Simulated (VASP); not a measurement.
# ZnSe (F-43m) in VASP: single point with PBE

Aim: the single point of ZnSe with PBE.

Program: VASP 6.6.1. These are calculated values, not measurements. Logs are shortened: lines on timing, memory, paths and dates and some standing lists are left out, and cuts for length are marked.

**What was measured.**

“Alloy Disordering Effects on the Thermal Conductivity and Energy Gap Temperature Dependence of Cd1−xZnxSe Ternary Crystals Grown by the Bridgman Method”, 2023, pmc:10253836 reports, for a bulk crystal of ZnSe at 300 K: band gap 2.695 ± 0.003 eV (an exciton energy, a little under the gap).

How close the calculation comes is told below.

### 1 The cell of the first run

The structure is cubic, space group F-43m (No. 216). The conventional cell has a = 5.732 Å, b = 5.732 Å, c = 5.732 Å, α = 90.00°, β = 90.00°, γ = 90.00°. Zn (site symmetry -43m) has 4 Se at 2.48 Å within 3.3 Å. Se (site symmetry -43m) has 4 Zn at 2.48 Å within 3.3 Å.

### 2 Single point, PBE

File INCAR:

```
ALGO = Normal
EDIFF = 1E-6
ENCUT = 500
GGA = PE
GGA_COMPAT = False
ISIF = 2
ISMEAR = 0
LASPH = True
LCHARG = False
LREAL = False
LWAVE = False
NBANDS = 16
NELM = 120
PREC = Accurate
SIGMA = 0.05
```

File KPOINTS:

```
k-points
0
Gamma
  8 8 8
```

File POSCAR:

```
ZnSe
1.0
    0.0000000000      2.8658331108      2.8658331108
    2.8658331108      0.0000000000      2.8658331108
    2.8658331108      2.8658331108      0.0000000000
Zn Se
1 1
Direct
    0.0000000000      0.0000000000      0.0000000000
    0.7500000000      0.7500000000      0.7500000000
```

Potentials or basis: VASP PAW PBE potentials, release 64 (Zn, Se).

The run is started by

```console
cat potpaw_PBE.64/Zn/POTCAR potpaw_PBE.64/Se/POTCAR > POTCAR
mpirun -np 1 vasp_std > vasp.out
```

OUTCAR:

```text
EDIFF = 1E-6
   ENCUT = 500
   GGA = PE
   ISIF = 2
   ISMEAR = 0
   LASPH = True
   LREAL = False
   NELM = 120
   PREC = Accurate

 ion  position               nearest neighbor table
   1  0.000  0.000  0.000-   2 2.48   2 2.48   2 2.48   2 2.48
   2  0.750  0.750  0.750-   1 2.48   1 2.48   1 2.48   1 2.48

  LATTYP: Found a face centered cubic cell.
 ALAT       =     5.7316662216

  Lattice vectors:

 A1 = (   0.0000000000,   2.8658331108,   2.8658331108)
 A2 = (   2.8658331108,   0.0000000000,   2.8658331108)
 A3 = (   2.8658331108,   2.8658331108,   0.0000000000)

Analysis of symmetry for initial positions (statically):
=====================================================================
 Subroutine PRICEL returns:
 Original cell was already a primitive cell.

 Routine SETGRP: Setting up the symmetry group for a
 face centered cubic supercell.

 Subroutine GETGRP returns: Found 24 space group operations
 (whereof 24 operations were pure point group operations)
 out of a pool of 48 trial point group operations.

The static configuration has the point symmetry T_d .

Analysis of symmetry for dynamics (positions and initial velocities):
=====================================================================
 Subroutine PRICEL returns:
 Original cell was already a primitive cell.

 Routine SETGRP: Setting up the symmetry group for a
 face centered cubic supercell.

 Subroutine GETGRP returns: Found 24 space group operations
 (whereof 24 operations were pure point group operations)
 out of a pool of 48 trial point group operations.

The dynamic configuration has the point symmetry T_d .

 Subroutine INISYM returns: Found 24 space group operations
 (whereof 24 operations are pure point group operations),
 and found     1 'primitive' translations

----------------------------------------------------------------------------------------

                                     Primitive cell

  volume of cell :      47.0742

  direct lattice vectors                    reciprocal lattice vectors
     0.000000000  2.865833111  2.865833111    -0.174469336  0.174469336  0.174469336
     2.865833111  0.000000000  2.865833111     0.174469336 -0.174469336  0.174469336
     2.865833111  2.865833111  0.000000000     0.174469336  0.174469336 -0.174469336

  length of vectors
[... 80 lines left out ...]
   ENCUT  =  500.0 eV  36.75 Ry    6.06 a.u.   7.39  7.39  7.39*2*pi/ulx,y,z
   NELM   =    120;   NELMIN=  2; NELMDL= -5     # of ELM steps
   EDIFF  = 0.1E-05   stopping-criterion for ELM
   LREAL  =      F    real-space projection
   EDIFFG = 0.1E-04   stopping-criterion for IOM
   NSW    =      0    number of steps for IOM
   IBRION =     -1    ionic relax: 0-MD 1-quasi-New 2-CG
   NFREE  =      0    steps in history (QN), initial steepest desc. (CG)
   ISIF   =      2    stress and relaxation
   ISYM   =      2    0-nonsym 1-usesym 2-fastsym
   POTIM  = 0.5000    time-step for ionic-motion
   TEBEG  =    0.0;   TEEND  =   0.0 temperature during run
   PSTRESS=    0.0 pullay stress
   NELECT =      18.0000    total number of electrons
   NUPDOWN=      -1.0000    fix difference up-down
   EMIN   =  10.00;   EMAX   =-10.00  energy-range for DOS
   EFERMI =   0.00;   METHOD = LEGACY
   ISMEAR =     0;   SIGMA  =   0.05  broadening in eV -4-tet -1-fermi 0-gaus
   EFERMI_NEDOS =   21; number of points for ismear=-14 and -15
   IALGO  =     38    algorithm
   IMIX   =      4    mixing-type and parameters
     AMIX     =   0.40;   BMIX     =  1.00
     AMIX_MAG =   1.60;   BMIX_MAG =  1.00
  volume/ion in A,a.u.               =      23.54       158.84
  Fermi-wavevector in a.u.,A,eV,Ry     =   1.188242  2.245451 19.210314  1.411918
  Thomas-Fermi vector in A             =   2.324375
   LORBIT       =      0    0 simple, 1 ext, 2 COOP (PROOUT), +10 PAW based schemes
   GGA     = PE    functional components
   LHFCALC =     F    Hartree Fock is set to
   AEXX    =    0.0000 exact exchange contribution
   IVDW    =     0    specifies the selected vdW correction
   LEPSILON=     F    determine dielectric tensor
   LRPA    =     F    only Hartree local field effects (RPA)
 non-spin polarized calculation
 Gauss-broadening in eV      SIGMA  =   0.05
  energy-cutoff  :      500.00
  volume of cell :       47.07
 maximum number of plane-waves:      1243
 NGX is ok and might be reduce to    30
   NGX = 15   NGY = 15   NGZ = 15

 number of electron      18.0000018 magnetization

 Free energy of the ion-electron system (eV)
  ---------------------------------------------------
  ext. energy  EPLUGINS =         0.00000000
  ---------------------------------------------------
  free energy    TOTEN  =        -6.03229151 eV

  energy without entropy =       -6.03229151  energy(sigma->0) =       -6.03229151

 E-fermi :   1.6041     XC(G=0):  -9.1685

 val. band max:        1.3298271867   @ k =   0.0000   0.0000   0.0000
 cond. band min:       2.4857310263   @ k =   0.0000   0.0000   0.0000
 fundamental gap:      1.1559038396
 Fermi energy:         1.6041490749

 k-point     1 :       0.0000    0.0000    0.0000
  band No.  band energies     occupation
      1     -11.7187      2.00000
      2      -5.0993      2.00000
      3      -5.0993      2.00000
      4      -5.0993      2.00000
      5      -4.7594      2.00000
      6      -4.7594      2.00000
[... 433 lines left out ...]
      3      -4.9688      2.00000
      4      -4.7864      2.00000
      5      -4.7525      2.00000
      6      -4.5656      2.00000
[... 8 lines left out ...]
     15      13.9535      0.00000
     16      14.7446      0.00000

 [... further k-points ...]

------------------------ aborting loop because EDIFF is reached ----------------------------------------

  FORCE on cell =-STRESS in cart. coord.  units (eV):
  Direction    XX          YY          ZZ          XY          YZ          ZX
  --------------------------------------------------------------------------------------
  -------------------------------------------------------------------------------------
  Total        0.0704901      0.0704901      0.0704901     -0.0000000      0.0000000     -0.0000000
  in kB        2.3991431      2.3991431      2.3991431     -0.0000000      0.0000000     -0.0000000
  external PRESSURE =       2.3991431 kB  Pullay stress =       0.0000000 kB

 VOLUME and BASIS-vectors are now :
 -----------------------------------------------------------------------------
  energy-cutoff  :      500.00
  volume of cell :       47.07
      direct lattice vectors                 reciprocal lattice vectors
     0.000000000  2.865833111  2.865833111    -0.174469336  0.174469336  0.174469336
     2.865833111  0.000000000  2.865833111     0.174469336 -0.174469336  0.174469336
     2.865833111  2.865833111  0.000000000     0.174469336  0.174469336 -0.174469336

 POSITION                                       TOTAL-FORCE (eV/Angst)
 -----------------------------------------------------------------------------------
      0.00000      0.00000      0.00000         0.000000      0.000000      0.000000
      4.29875      4.29875      4.29875        -0.000000     -0.000000     -0.000000
 -----------------------------------------------------------------------------------
    total drift:                                0.000000      0.000000      0.000001

  FREE ENERGIE OF THE ION-ELECTRON SYSTEM (eV)
  ---------------------------------------------------
  free  energy   TOTEN  =        -6.0322915066 eV

  energy  without entropy=       -6.0322915066  energy(sigma->0) =       -6.03229151
```

OSZICAR:

```text
N       E                     dE             d eps       ncg     rms          rms(c)
DAV:   1     0.869611684213E+02    0.86961E+02   -0.86407E+03   928   0.124E+03
DAV:   2    -0.760235160173E+00   -0.87721E+02   -0.82717E+02  1056   0.248E+02
DAV:   3    -0.627752055603E+01   -0.55173E+01   -0.54961E+01  1088   0.621E+01
DAV:   4    -0.632180873171E+01   -0.44288E-01   -0.44284E-01  1168   0.581E+00
DAV:   5    -0.632201338099E+01   -0.20465E-03   -0.20465E-03  1136   0.359E-01    0.447E+00
DAV:   6    -0.605036713689E+01    0.27165E+00   -0.53355E-01  1384   0.232E+01    0.343E+00
DAV:   7    -0.603208322643E+01    0.18284E-01   -0.14875E-01  1072   0.340E+00    0.147E+00
DAV:   8    -0.603192546894E+01    0.15776E-03   -0.42118E-03  1176   0.616E-01    0.435E-01
DAV:   9    -0.603218692967E+01   -0.26146E-03   -0.10595E-03  1096   0.244E-01    0.674E-02
DAV:  10    -0.603228967510E+01   -0.10275E-03   -0.15909E-04  1200   0.948E-02    0.178E-02
DAV:  11    -0.603229017916E+01   -0.50406E-06   -0.29155E-05  1088   0.440E-02    0.475E-03
DAV:  12    -0.603229139384E+01   -0.12147E-05   -0.38452E-06  1200   0.124E-02    0.308E-03
DAV:  13    -0.603229150657E+01   -0.11273E-06   -0.58124E-07   872   0.576E-03
   1 F= -.60322915E+01 E0= -.60322915E+01  d E =-.139812E-16
```

Run time: 24 s. Hardware: 1 thread of Intel Xeon 8481C, shared host; peak memory 0.18 GiB.

What came out:

```yaml
Free_energy: -6.0323 eV
Pressure: 0.2 GPa
Band_gap_on_the_k_mesh: 1.16 eV
```

Levels at points of the mesh, in eV from the valence-band top:
```
           k point  band 5  band 6  band 7  band 8  band 9  band 10  band 11  band 12  band 13  band 14
(0.00, 0.00, 0.00)   -6.09   -6.09    0.00    0.00    0.00     1.16     5.81     5.81     5.81     9.80
(0.50, 0.00, 0.00)   -6.07   -5.94   -5.02   -0.82   -0.82     2.48     6.38     6.38     8.48    10.81
(0.50, 0.50, 0.00)   -6.04   -5.92   -4.61   -2.07   -2.07     3.06     3.46    10.50    11.02    11.02
```

### 3 How close it comes

Step 2. A measured gap of ZnSe is 2.695 eV (an exciton energy, a little under the gap; 300 K; “Alloy Disordering Effects on the Thermal Conductivity and Energy Gap Temperature Dependence of Cd1−xZnxSe Ternary Crystals Grown by the Bridgman Method”, 2023, pmc:10253836); the calculated 1.16 eV misses it by -1.54 eV. So large a miss can be the level of theory's own, or it may mean another phase, state or a wrong row. Spin-orbit coupling on Se is left out. The value is that of PBE, without temperature or zero-point motion. Semilocal functionals fall short of measured gaps as a rule.
